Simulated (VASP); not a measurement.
# NbRh (P4/mmm) in VASP: notebook

The runs below take NbRh through single point, with PBEsol.

Everything below comes from runs of VASP 6.6.1. Logs are shortened: lines on timing, memory, paths and dates and some standing lists are left out, and cuts for length are marked.

### 1 The cell of the first run

It takes space group P4/mmm (No. 123, tetragonal). The conventional cell has a = 2.842 Å, b = 2.842 Å, c = 3.809 Å, α = 90.00°, β = 90.00°, γ = 90.00°. Nb (site symmetry 4/mmm) has 8 Rh at 2.77 Å and 4 Nb at 2.84 Å within 3.6 Å. Within 3.6 Å of Rh (site symmetry 4/mmm) lie 8 Nb at 2.77 Å and 4 Rh at 2.84 Å.

### 2 Single point, PBEsol

INCAR

```
  ALGO = Normal
  EDIFF = 1E-7
  ENCUT = 520
  GGA = PS
  ISIF = 2
  ISMEAR = -1
  LASPH = T
  LCHARG = F
  LREAL = F
  LWAVE = F
  NBANDS = 21
  NELM = 60
  PREC = Accurate
  SIGMA = 0.05
```

KPOINTS

```
k-points
0
Gamma
  14 14 11
```

POSCAR

```
NbRh
1.0
    2.8420000000      0.0000000000      0.0000000000
    0.0000000000      2.8420000000      0.0000000000
    0.0000000000      0.0000000000      3.8090000000
Nb Rh
1 1
Direct
    0.0000000000      0.0000000000      0.0000000000
    0.5000000000      0.5000000000      0.5000000000
```

Potentials or basis: VASP PAW PBE potentials, release 64 (Nb_sv, Rh_pv).

Run with:

```
$ cat potpaw_PBE.64/Nb_sv/POTCAR potpaw_PBE.64/Rh_pv/POTCAR > POTCAR
$ mpirun -np 1 vasp_std > vasp.out
```

OUTCAR:

```text
EDIFF = 1E-7
   ENCUT = 520
   GGA = PS
   ISIF = 2
   ISMEAR = -1
   LASPH = T
   LREAL = F
   NELM = 60
   PREC = Accurate

 ion  position               nearest neighbor table
   1  0.000  0.000  0.000-   2 2.77   2 2.77   2 2.77   2 2.77   2 2.77   2 2.77   2 2.77   2 2.77

   2  0.500  0.500  0.500-   1 2.77   1 2.77   1 2.77   1 2.77   1 2.77   1 2.77   1 2.77   1 2.77

  LATTYP: Found a simple tetragonal cell.
 ALAT       =     2.8420000000
 C/A-ratio  =     1.3402533427

  Lattice vectors:

 A1 = (   2.8420000000,   0.0000000000,   0.0000000000)
 A2 = (   0.0000000000,   2.8420000000,   0.0000000000)
 A3 = (   0.0000000000,   0.0000000000,   3.8090000000)

Analysis of symmetry for initial positions (statically):
=====================================================================
 Subroutine PRICEL returns:
 Original cell was already a primitive cell.

 Routine SETGRP: Setting up the symmetry group for a
 simple tetragonal supercell.

 Subroutine GETGRP returns: Found 16 space group operations
 (whereof 16 operations were pure point group operations)
 out of a pool of 16 trial point group operations.

The static configuration has the point symmetry D_4h.

Analysis of symmetry for dynamics (positions and initial velocities):
=====================================================================
 Subroutine PRICEL returns:
 Original cell was already a primitive cell.

 Routine SETGRP: Setting up the symmetry group for a
 simple tetragonal supercell.

 Subroutine GETGRP returns: Found 16 space group operations
 (whereof 16 operations were pure point group operations)
 out of a pool of 16 trial point group operations.

The dynamic configuration has the point symmetry D_4h.

 Subroutine INISYM returns: Found 16 space group operations
 (whereof 16 operations are pure point group operations),
 and found     1 'primitive' translations

----------------------------------------------------------------------------------------

                                     Primitive cell

  volume of cell :      30.7652

  direct lattice vectors                    reciprocal lattice vectors
[... 78 lines left out ...]
   PREC   = accura    normal or accurate (medium, high low for compatibility)
   ISTART =      0    job   : 0-new  1-cont  2-samecut
   ICHARG =      2    charge: 1-file 2-atom 10-const
   ISPIN  =      1    spin polarized calculation?
   LNONCOLLINEAR =      F non collinear calculations
   LSORBIT =      F    spin-orbit coupling
   LASPH  =      T    aspherical Exc in radial PAW
   ENCUT  =  520.0 eV  38.22 Ry    6.18 a.u.   5.28  5.28  7.08*2*pi/ulx,y,z
   NELM   =     60;   NELMIN=  2; NELMDL= -5     # of ELM steps
   EDIFF  = 0.1E-06   stopping-criterion for ELM
   LREAL  =      F    real-space projection
   EDIFFG = 0.1E-05   stopping-criterion for IOM
   NSW    =      0    number of steps for IOM
   IBRION =     -1    ionic relax: 0-MD 1-quasi-New 2-CG
   NFREE  =      0    steps in history (QN), initial steepest desc. (CG)
   ISIF   =      2    stress and relaxation
   ISYM   =      2    0-nonsym 1-usesym 2-fastsym
   POTIM  = 0.5000    time-step for ionic-motion
   TEBEG  =    0.0;   TEEND  =   0.0 temperature during run
   PSTRESS=    0.0 pullay stress
   NELECT =      28.0000    total number of electrons
   NUPDOWN=      -1.0000    fix difference up-down
   EMIN   =  10.00;   EMAX   =-10.00  energy-range for DOS
   EFERMI =   0.00;   METHOD = LEGACY
   ISMEAR =    -1;   SIGMA  =   0.05  broadening in eV -4-tet -1-fermi 0-gaus
   EFERMI_NEDOS =   21; number of points for ismear=-14 and -15
   IALGO  =     38    algorithm
   IMIX   =      4    mixing-type and parameters
     AMIX     =   0.40;   BMIX     =  1.00
     AMIX_MAG =   1.60;   BMIX_MAG =  1.00
  volume/ion in A,a.u.               =      15.38       103.81
  Fermi-wavevector in a.u.,A,eV,Ry     =   1.586504  2.998058 34.245789  2.516995
  Thomas-Fermi vector in A             =   2.685805
   LORBIT       =      0    0 simple, 1 ext, 2 COOP (PROOUT), +10 PAW based schemes
   GGA     = PS    functional components
   LHFCALC =     F    Hartree Fock is set to
   AEXX    =    0.0000 exact exchange contribution
   IVDW    =     0    specifies the selected vdW correction
   LEPSILON=     F    determine dielectric tensor
   LRPA    =     F    only Hartree local field effects (RPA)
 non-spin polarized calculation
  energy-cutoff  :      520.00
  volume of cell :       30.77
 maximum number of plane-waves:       844
 NGX is ok and might be reduce to    24
   NGX = 11   NGY = 11   NGZ = 15

 number of electron      27.9999998 magnetization

 Free energy of the ion-electron system (eV)
  ---------------------------------------------------
  ext. energy  EPLUGINS =         0.00000000
  ---------------------------------------------------
  free energy    TOTEN  =       -19.95013593 eV

  energy without entropy =      -19.93584968  energy(sigma->0) =      -19.94299281

 E-fermi :  11.9762     XC(G=0): -13.5062

 val. band max:       11.9749621805   @ k =   0.5000   0.2143   0.1818
 cond. band min:      11.9811758245   @ k =   0.5000   0.1429   0.2727
 fundamental gap:      0.0062136439
 Fermi energy:        11.9761928613

 k-point     1 :       0.0000    0.0000    0.0000
  band No.  band energies     occupation
      1     -42.8049      2.00000
      2     -34.4478      2.00000
      3     -34.2339      2.00000
      4     -34.2339      2.00000
      5     -18.8981      2.00000
      6     -18.3578      2.00000
[... 565 lines left out ...]
     20      24.3068      0.00000
     21      24.3936      0.00000

 [... further k-points ...]

------------------------ aborting loop because EDIFF is reached ----------------------------------------

  FORCE on cell =-STRESS in cart. coord.  units (eV):
  Direction    XX          YY          ZZ          XY          YZ          ZX
  --------------------------------------------------------------------------------------
  -------------------------------------------------------------------------------------
  Total       -0.2944076     -0.2944076      0.0554762      0.0000000      0.0000000     -0.0000000
  in kB      -15.3320576    -15.3320576      2.8890689      0.0000000      0.0000000     -0.0000000
  external PRESSURE =      -9.2583487 kB  Pullay stress =       0.0000000 kB

 VOLUME and BASIS-vectors are now :
 -----------------------------------------------------------------------------
  energy-cutoff  :      520.00
  volume of cell :       30.77
      direct lattice vectors                 reciprocal lattice vectors
     2.842000000  0.000000000  0.000000000     0.351864884  0.000000000  0.000000000
     0.000000000  2.842000000  0.000000000     0.000000000  0.351864884  0.000000000
     0.000000000  0.000000000  3.809000000     0.000000000  0.000000000  0.262536099

 POSITION                                       TOTAL-FORCE (eV/Angst)
 -----------------------------------------------------------------------------------
      0.00000      0.00000      0.00000         0.000000      0.000000      0.000000
      1.42100      1.42100      1.90450         0.000000      0.000000      0.000000
 -----------------------------------------------------------------------------------
    total drift:                                0.000000      0.000000     -0.000000

  FREE ENERGIE OF THE ION-ELECTRON SYSTEM (eV)
  ---------------------------------------------------
  free  energy   TOTEN  =       -19.9501359347 eV

  energy  without entropy=      -19.9358496794  energy(sigma->0) =      -19.94299281
```

Wall time 2.6 min (1 thread of Intel Xeon 8259CL, shared host); peak memory 0.25 GiB.

What came out:

```
Free energy            : -19.9501 eV
Pressure               : -0.9 GPa
Band gap on the k mesh : zero (band 14 reaches 15.33 eV, above the bottom of band 15 at 10.63 eV)
```

Stress tensor (GPa, compression positive):
```
-1.53  0.00  0.00
 0.00 -1.53  0.00
 0.00  0.00  0.29
```

Levels at points of the mesh, in eV from the Fermi level:
```
           k point  band 11  band 12  band 13  band 14  band 15  band 16  band 17  band 18
(0.00, 0.00, 0.00)    -2.27    -2.27    -0.93    -0.69     1.20     4.18     4.18     4.41
(0.50, 0.00, 0.00)    -3.01    -1.81    -1.61    -1.47    -1.31     1.24     2.57     2.82
(0.50, 0.50, 0.00)    -4.93     0.55     1.39     3.35     3.35     3.72     3.72     3.87
```

Caveat: the PAW data sets were made with another functional, which shifts forces and pressure a little.

(Part 1 of 2 ends here.)
